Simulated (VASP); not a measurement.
# K3Cd (Pm-3m) in VASP: notebook

The runs below take K3Cd through single point, relaxation of cell and atoms, with r2SCAN.

Everything below comes from runs of VASP 6.6.1. Logs are shortened: lines on timing, memory, paths and dates and some standing lists are left out, and cuts for length are marked.

## 1. The cell of the first run

It takes space group Pm-3m (No. 221, cubic). The conventional cell has a = 5.900 Å, b = 5.900 Å, c = 5.900 Å, α = 90.00°, β = 90.00°, γ = 90.00°. Within 5.5 Å of K (site symmetry 4/mmm) lie 8 K at 4.17 Å and 4 Cd at 4.17 Å. Within 5.5 Å of Cd (site symmetry m-3m) lie 12 K at 4.17 Å.

## 2. Single point, r2SCAN

POSCAR

```
K3Cd
1.0
    5.8996464242      0.0000000000      0.0000000000
    0.0000000000      5.8996464242      0.0000000000
    0.0000000000      0.0000000000      5.8996464242
K Cd
3 1
Direct
    0.0000000000      0.5000000000      0.5000000000
    0.5000000000      0.0000000000      0.5000000000
    0.5000000000      0.5000000000      0.0000000000
    0.0000000000      0.0000000000      0.0000000000
```

INCAR.step1

```
PREC = Accurate
ENCUT = 520
ISMEAR = -1
SIGMA = 0.02
LREAL = F
LASPH = T
NELM = 60
NBANDS = 28
GGA = PE
ALGO = Normal
EDIFF = 1E-4
LWAVE = T
LCHARG = F
```

INCAR.step2

```
PREC = Accurate
ENCUT = 520
EDIFF = 1E-6
ISMEAR = -1
SIGMA = 0.02
LREAL = F
LASPH = T
NELM = 60
ALGO = Normal
ISIF = 2
LWAVE = F
LCHARG = T
METAGGA = R2SCAN
LMIXTAU = T
LELF = T
LVHAR = T
NBANDS = 28
ISTART = 1
```

KPOINTS

```
Automatic mesh
0
Gamma
  4 4 4
```

Potentials or basis: VASP PAW PBE potentials, release 64 (K_sv, Cd).

Run with:

```sh
cat potpaw_PBE.64/K_sv/POTCAR potpaw_PBE.64/Cd/POTCAR > POTCAR
cp INCAR.step1 INCAR
mpirun -np 1 vasp_std > vasp.out
cp INCAR.step2 INCAR
mpirun -np 1 vasp_std > vasp.out
```

OUTCAR:

```text
PREC = Accurate
   ENCUT = 520
   EDIFF = 1E-6
   ISMEAR = -1
   LREAL = F
   LASPH = T
   NELM = 60
   ISIF = 2
   METAGGA = R2SCAN
   ISTART = 1

 ion  position               nearest neighbor table
   1  0.000  0.500  0.500-
   2  0.500  0.000  0.500-
   3  0.500  0.500  0.000-
   4  0.000  0.000  0.000-

  LATTYP: Found a simple cubic cell.
 ALAT       =     5.8996464242

  Lattice vectors:

 A1 = (   5.8996464242,   0.0000000000,   0.0000000000)
 A2 = (   0.0000000000,   5.8996464242,   0.0000000000)
 A3 = (   0.0000000000,   0.0000000000,   5.8996464242)

Analysis of symmetry for initial positions (statically):
=====================================================================
 Subroutine PRICEL returns:
 Original cell was already a primitive cell.

 Routine SETGRP: Setting up the symmetry group for a
 simple cubic supercell.

 Subroutine GETGRP returns: Found 48 space group operations
 (whereof 48 operations were pure point group operations)
 out of a pool of 48 trial point group operations.

The static configuration has the point symmetry O_h .

Analysis of symmetry for dynamics (positions and initial velocities):
=====================================================================
 Subroutine PRICEL returns:
 Original cell was already a primitive cell.

 Routine SETGRP: Setting up the symmetry group for a
 simple cubic supercell.

 Subroutine GETGRP returns: Found 48 space group operations
 (whereof 48 operations were pure point group operations)
 out of a pool of 48 trial point group operations.

The dynamic configuration has the point symmetry O_h .

 Subroutine INISYM returns: Found 48 space group operations
 (whereof 48 operations are pure point group operations),
 and found     1 'primitive' translations

----------------------------------------------------------------------------------------

                                     Primitive cell

  volume of cell :     205.3421

  direct lattice vectors                    reciprocal lattice vectors
     5.899646424  0.000000000  0.000000000     0.169501683  0.000000000  0.000000000
     0.000000000  5.899646424  0.000000000     0.000000000  0.169501683  0.000000000
     0.000000000  0.000000000  5.899646424     0.000000000  0.000000000  0.169501683

  length of vectors
     5.899646424  5.899646424  5.899646424     0.169501683  0.169501683  0.169501683

  position of ions in fractional coordinates (direct lattice)
     0.000000000  0.500000000  0.500000000
     0.500000000  0.000000000  0.500000000
     0.500000000  0.500000000  0.000000000
     0.000000000  0.000000000  0.000000000

  ion indices of the primitive-cell ions
   primitive index   ion index
                 1           1
                 2           2
                 3           3
                 4           4

----------------------------------------------------------------------------------------

 KPOINTS: Automatic mesh

Automatic generation of k-mesh.
 Grid dimensions read from file:
 generate k-points for:    4    4    4

 Generating k-lattice:

  Cartesian coordinates                     Fractional coordinates (reciprocal lattice)
     0.042375421  0.000000000  0.000000000     0.250000000  0.000000000  0.000000000
     0.000000000  0.042375421  0.000000000     0.000000000  0.250000000  0.000000000
     0.000000000  0.000000000  0.042375421     0.000000000  0.000000000  0.250000000

  Length of vectors
     0.042375421  0.042375421  0.042375421

  Shift w.r.t. Gamma in fractional coordinates (k-lattice)
     0.000000000  0.000000000  0.000000000

 Subroutine IBZKPT returns following result:
 ===========================================

 Found     10 irreducible k-points:

 Following reciprocal coordinates:
            Coordinates               Weight
  0.000000  0.000000  0.000000      1.000000
  0.250000  0.000000  0.000000      6.000000
  0.500000  0.000000  0.000000      3.000000
  0.250000  0.250000  0.000000     12.000000
  0.500000  0.250000  0.000000     12.000000
  0.500000  0.500000  0.000000      3.000000
  0.250000  0.250000  0.250000      8.000000
  0.500000  0.250000  0.250000     12.000000
  0.500000  0.500000  0.250000      6.000000
  0.500000  0.500000  0.500000      1.000000
   k-points           NKPTS =     10   k-points in BZ     NKDIM =     10   number of bands    NBANDS=     28
   number of dos      NEDOS =    301   number of ions     NIONS =      4
   total plane-waves  NPLWV = 110592
   dimension x,y,z NGX =    48 NGY =   48 NGZ =   48
   dimension x,y,z NGXF=    96 NGYF=   96 NGZF=   96
   ions per type =               3   1
   NGX,Y,Z   is equivalent  to a cutoff of  13.53, 13.53, 13.53 a.u.
   NGXF,Y,Z  is equivalent  to a cutoff of  27.05, 27.05, 27.05 a.u.
 SYSTEM =  unknown system
   PREC   = accura    normal or accurate (medium, high low for compatibility)
   ISTART =      1    job   : 0-new  1-cont  2-samecut
   ICHARG =      0    charge: 1-file 2-atom 10-const
   ISPIN  =      1    spin polarized calculation?
   LNONCOLLINEAR =      F non collinear calculations
   LSORBIT =      F    spin-orbit coupling
   LASPH  =      T    aspherical Exc in radial PAW
   ENCUT  =  520.0 eV  38.22 Ry    6.18 a.u.  10.97 10.97 10.97*2*pi/ulx,y,z
   NELM   =     60;   NELMIN=  2; NELMDL=  0     # of ELM steps
   EDIFF  = 0.1E-05   stopping-criterion for ELM
   LREAL  =      F    real-space projection
   EDIFFG = 0.1E-04   stopping-criterion for IOM
   NSW    =      0    number of steps for IOM
   IBRION =     -1    ionic relax: 0-MD 1-quasi-New 2-CG
   NFREE  =      0    steps in history (QN), initial steepest desc. (CG)
   ISIF   =      2    stress and relaxation
   ISYM   =      2    0-nonsym 1-usesym 2-fastsym
   POTIM  = 0.5000    time-step for ionic-motion
   TEBEG  =    0.0;   TEEND  =   0.0 temperature during run
   PSTRESS=    0.0 pullay stress
   NELECT =      39.0000    total number of electrons
   NUPDOWN=      -1.0000    fix difference up-down
   EMIN   =  10.00;   EMAX   =-10.00  energy-range for DOS
   EFERMI =   0.00;   METHOD = LEGACY
   ISMEAR =    -1;   SIGMA  =   0.02  broadening in eV -4-tet -1-fermi 0-gaus
   EFERMI_NEDOS =   21; number of points for ismear=-14 and -15
   IALGO  =     38    algorithm
   IMIX   =      4    mixing-type and parameters
     AMIX     =   0.40;   BMIX     =  1.00
     AMIX_MAG =   1.60;   BMIX_MAG =  1.00
  volume/ion in A,a.u.               =      51.34       346.43
  Fermi-wavevector in a.u.,A,eV,Ry     =   0.941031  1.778290 12.048482  0.885538
  Thomas-Fermi vector in A             =   2.068501
   LORBIT       =      0    0 simple, 1 ext, 2 COOP (PROOUT), +10 PAW based schemes
   METAGGA = R2SCAN    functional components
   LHFCALC =     F    Hartree Fock is set to
   AEXX    =    0.0000 exact exchange contribution
   IVDW    =     0    specifies the selected vdW correction
   LEPSILON=     F    determine dielectric tensor
   LRPA    =     F    only Hartree local field effects (RPA)
 non-spin polarized calculation
  energy-cutoff  :      520.00
  volume of cell :      205.34
 maximum number of plane-waves:      5552
 NGX is ok and might be reduce to    48
   NGX = 21   NGY = 21   NGZ = 21

 number of electron      39.0000004 magnetization

 Free energy of the ion-electron system (eV)
  ---------------------------------------------------
  ext. energy  EPLUGINS =         0.00000000
  ---------------------------------------------------
  free energy    TOTEN  =       -37.79177458 eV

  energy without entropy =      -37.78087324  energy(sigma->0) =      -37.78632391

 E-fermi :   0.4957     XC(G=0):  -6.9996

 val. band max:        0.4513109985   @ k =   0.5000   0.5000   0.0000
 cond. band min:       0.4980061563   @ k =   0.5000   0.2500   0.0000
 fundamental gap:      0.0466951578
 Fermi energy:         0.4956802747

 k-point     1 :       0.0000    0.0000    0.0000
  band No.  band energies     occupation
      1     -33.0350      2.00000
      2     -33.0162      2.00000
      3     -33.0162      2.00000
      4     -15.8280      2.00000
      5     -15.8280      2.00000
      6     -15.8280      2.00000
[... 20 lines left out ...]
     27       3.6214      0.00000
     28       4.3513      0.00000

 k-point     2 :       0.2500    0.0000    0.0000
  band No.  band energies     occupation
      1     -33.0326      2.00000
      2     -33.0186      2.00000
      3     -33.0162      2.00000
      4     -15.8178      2.00000
      5     -15.8178      2.00000
      6     -15.8109      2.00000
[... 20 lines left out ...]
     27       3.7969      0.00000
     28       3.9403      0.00000

 k-point     3 :       0.5000    0.0000    0.0000
  band No.  band energies     occupation
      1     -33.0287      2.00000
      2     -33.0225      2.00000
      3     -33.0162      2.00000
      4     -15.8053      2.00000
      5     -15.8053      2.00000
      6     -15.7800      2.00000
[... 20 lines left out ...]
     27       4.0667      0.00000
     28       4.9937      0.00000

 k-point     4 :       0.2500    0.2500    0.0000
  band No.  band energies     occupation
      1     -33.0304      2.00000
      2     -33.0193      2.00000
      3     -33.0176      2.00000
      4     -15.8312      2.00000
      5     -15.8070      2.00000
      6     -15.7790      2.00000
[... 144 lines left out ...]
     27       4.5128      0.00000
     28       4.8354      0.00000

 k-point     9 :       0.5000    0.5000    0.2500
  band No.  band energies     occupation
      1     -33.0224      2.00000
      2     -33.0224      2.00000
      3     -33.0224      2.00000
      4     -15.8821      2.00000
      5     -15.7861      2.00000
      6     -15.7673      2.00000
[... 20 lines left out ...]
     27       5.0179      0.00000
     28       5.1202      0.00000

 k-point    10 :       0.5000    0.5000    0.5000
  band No.  band energies     occupation
      1     -33.0224      2.00000
      2     -33.0224      2.00000
      3     -33.0224      2.00000
      4     -15.9063      2.00000
      5     -15.7855      2.00000
      6     -15.7855      2.00000
[... 20 lines left out ...]
     27       5.4316      0.00000
     28       5.4316      0.00000

------------------------ aborting loop because EDIFF is reached ----------------------------------------

  FORCE on cell =-STRESS in cart. coord.  units (eV):
  Direction    XX          YY          ZZ          XY          YZ          ZX
  --------------------------------------------------------------------------------------
  -------------------------------------------------------------------------------------
  Total       -0.0176827     -0.0176827     -0.0176827      0.0000000     -0.0000000     -0.0000000
  in kB       -0.1379688     -0.1379688     -0.1379688      0.0000000     -0.0000000     -0.0000000
  external PRESSURE =      -0.1379688 kB  Pullay stress =       0.0000000 kB

 VOLUME and BASIS-vectors are now :
 -----------------------------------------------------------------------------
  energy-cutoff  :      520.00
  volume of cell :      205.34
      direct lattice vectors                 reciprocal lattice vectors
     5.899646424  0.000000000  0.000000000     0.169501683  0.000000000  0.000000000
     0.000000000  5.899646424  0.000000000     0.000000000  0.169501683  0.000000000
     0.000000000  0.000000000  5.899646424     0.000000000  0.000000000  0.169501683

 POSITION                                       TOTAL-FORCE (eV/Angst)
 -----------------------------------------------------------------------------------
      0.00000      2.94982      2.94982         0.000000      0.000000      0.000000
      2.94982      0.00000      2.94982         0.000000      0.000000      0.000000
      2.94982      2.94982      0.00000         0.000000      0.000000      0.000000
      0.00000      0.00000      0.00000         0.000000      0.000000      0.000000
 -----------------------------------------------------------------------------------
    total drift:                                0.000000      0.000000     -0.000000

  FREE ENERGIE OF THE ION-ELECTRON SYSTEM (eV)
  ---------------------------------------------------
  free  energy   TOTEN  =       -37.7917745814 eV

  energy  without entropy=      -37.7808732372  energy(sigma->0) =      -37.78632391
```

Wall time 9.5 min (1 thread of AMD EPYC 7R13, shared host); peak memory 0.38 GiB.

What came out:

```yaml
Free_energy: -37.7918 eV
Pressure: 0.0 GPa
Band_gap_on_the_k_mesh: zero (an odd number of electrons rules out a gap without spin polarisation)
```

Caveat: the PAW data sets were made with another functional, which shifts forces and pressure a little.

## 3. Relaxation of cell and atoms, r2SCAN

This run uses another cell than the first one, of 52.74 Å³/atom.

POSCAR

```
K3Cd
1.0
    5.9529040000      0.0000000000      0.0000000000
    0.0000000000      5.9529040000      0.0000000000
    0.0000000000      0.0000000000      5.9529040000
K Cd
3 1
Direct
    0.0000000000      0.5000000000      0.5000000000
    0.5000000000      0.0000000000      0.5000000000
    0.5000000000      0.5000000000      0.0000000000
    0.0000000000      0.0000000000      0.0000000000
```

INCAR.step1

```
SYSTEM = K3Cd
PREC     = Accurate       ! precision mode
ENCUT    = 600            ! plane-wave cutoff, eV
ISMEAR   = -1             ! smearing method
SIGMA    = 0.02           ! smearing width, eV
LREAL    = .False.        ! projectors in reciprocal space
LASPH    = .True.         ! aspherical terms in the spheres
NELM     = 100            ! most SCF steps
GGA      = PE             ! functional
ALGO     = Normal         ! electronic algorithm
EDIFF    = 1E-4           ! SCF threshold, eV
LWAVE    = .True.         ! write WAVECAR
LCHARG   = .False.        ! write CHGCAR
```

INCAR.step2

```
SYSTEM = K3Cd
PREC     = Accurate       ! precision mode
ENCUT    = 600            ! plane-wave cutoff, eV
EDIFF    = 1E-7           ! SCF threshold, eV
ISMEAR   = -1             ! smearing method
SIGMA    = 0.02           ! smearing width, eV
LREAL    = .False.        ! projectors in reciprocal space
LASPH    = .True.         ! aspherical terms in the spheres
NELM     = 100            ! most SCF steps
ALGO     = Normal         ! electronic algorithm
ISIF     = 3              ! what is computed and relaxed
LWAVE    = .False.        ! write WAVECAR
LCHARG   = .False.        ! write CHGCAR
METAGGA  = R2SCAN         ! meta-GGA
LMIXTAU  = .True.       
IBRION   = 2              ! ionic algorithm
NSW      = 80             ! ionic steps
EDIFFG   = -0.01          ! ionic threshold
ISTART   = 1
```

KPOINTS

```
Automatic mesh
0
Gamma
  4 4 4
  0 0 0
```

Potentials or basis: VASP PAW PBE potentials, release 64 (K_sv, Cd).

Run with:

```sh
cat potpaw_PBE.64/K_sv/POTCAR potpaw_PBE.64/Cd/POTCAR > POTCAR
cp INCAR.step1 INCAR
mpirun -np 1 vasp_std > vasp.out
cp INCAR.step2 INCAR
mpirun -np 1 vasp_std > vasp.out
```

It took 28 min on 1 thread of AMD EPYC 7R13, shared host; peak memory 0.4 GiB.

The run converged. Its results:

```
Free energy                           : -37.7945 eV
Relaxed volume                        : 51.24 Å³/atom
Relaxed cell                          : a = 5.896 Å, b = 5.896 Å, c = 5.896 Å, α = 90.00°, β = 90.00°, γ = 90.00°
Space group after relaxing (to 0.1 Å) : Pm-3m (No. 221)
Energy gained by relaxing             : 0.7 meV/atom
Ionic steps                           : 4
Pressure after relaxing               : 0.0 GPa
Band gap on the k mesh                : zero (an odd number of electrons rules out a gap without spin polarisation)
```

The path:
| step | energy change (eV) | largest force (eV/Å) | pressure (GPa) | volume (Å³) |
| --- | --- | --- | --- | --- |
| 1 | 0.0000 | 0.0000 | -0.15 | 210.95 |
| 2 | -0.0012 | 0.0000 | -0.11 | 209.47 |
| 3 | -0.0027 | 0.0000 | -0.04 | 206.43 |
| 4 | -0.0028 | 0.0000 | 0.00 | 204.97 |

Final structure:
```
K Cd
1.0
     5.89603    0.00000    0.00000
     0.00000    5.89603    0.00000
     0.00000    0.00000    5.89603
K Cd
3 1
Direct
  0.00000 0.50000 0.50000
  0.50000 0.00000 0.50000
  0.50000 0.50000 0.00000
  0.00000 0.00000 0.00000
```

Levels at points of the mesh, in eV from the Fermi level:
| k point | band 17 | band 18 | band 19 | band 20 | band 21 | band 22 |
| --- | --- | --- | --- | --- | --- | --- |
| (0.00, 0.00, 0.00) | -9.05 | -4.16 | -0.38 | 1.13 | 1.13 | 1.13 |
| (0.50, 0.00, 0.00) | -9.04 | -3.66 | -1.56 | 1.05 | 1.12 | 1.12 |
| (0.50, 0.50, 0.00) | -9.04 | -3.34 | -0.66 | -0.66 | -0.04 | 1.22 |
| (0.50, 0.50, 0.50) | -9.04 | -3.21 | 0.10 | 0.10 | 0.10 | 0.86 |

Caveat: the PAW data sets were made with another functional, which shifts forces and pressure a little.

The gap in the log of VASP goes by the Fermi energy; the results here count the filled bands.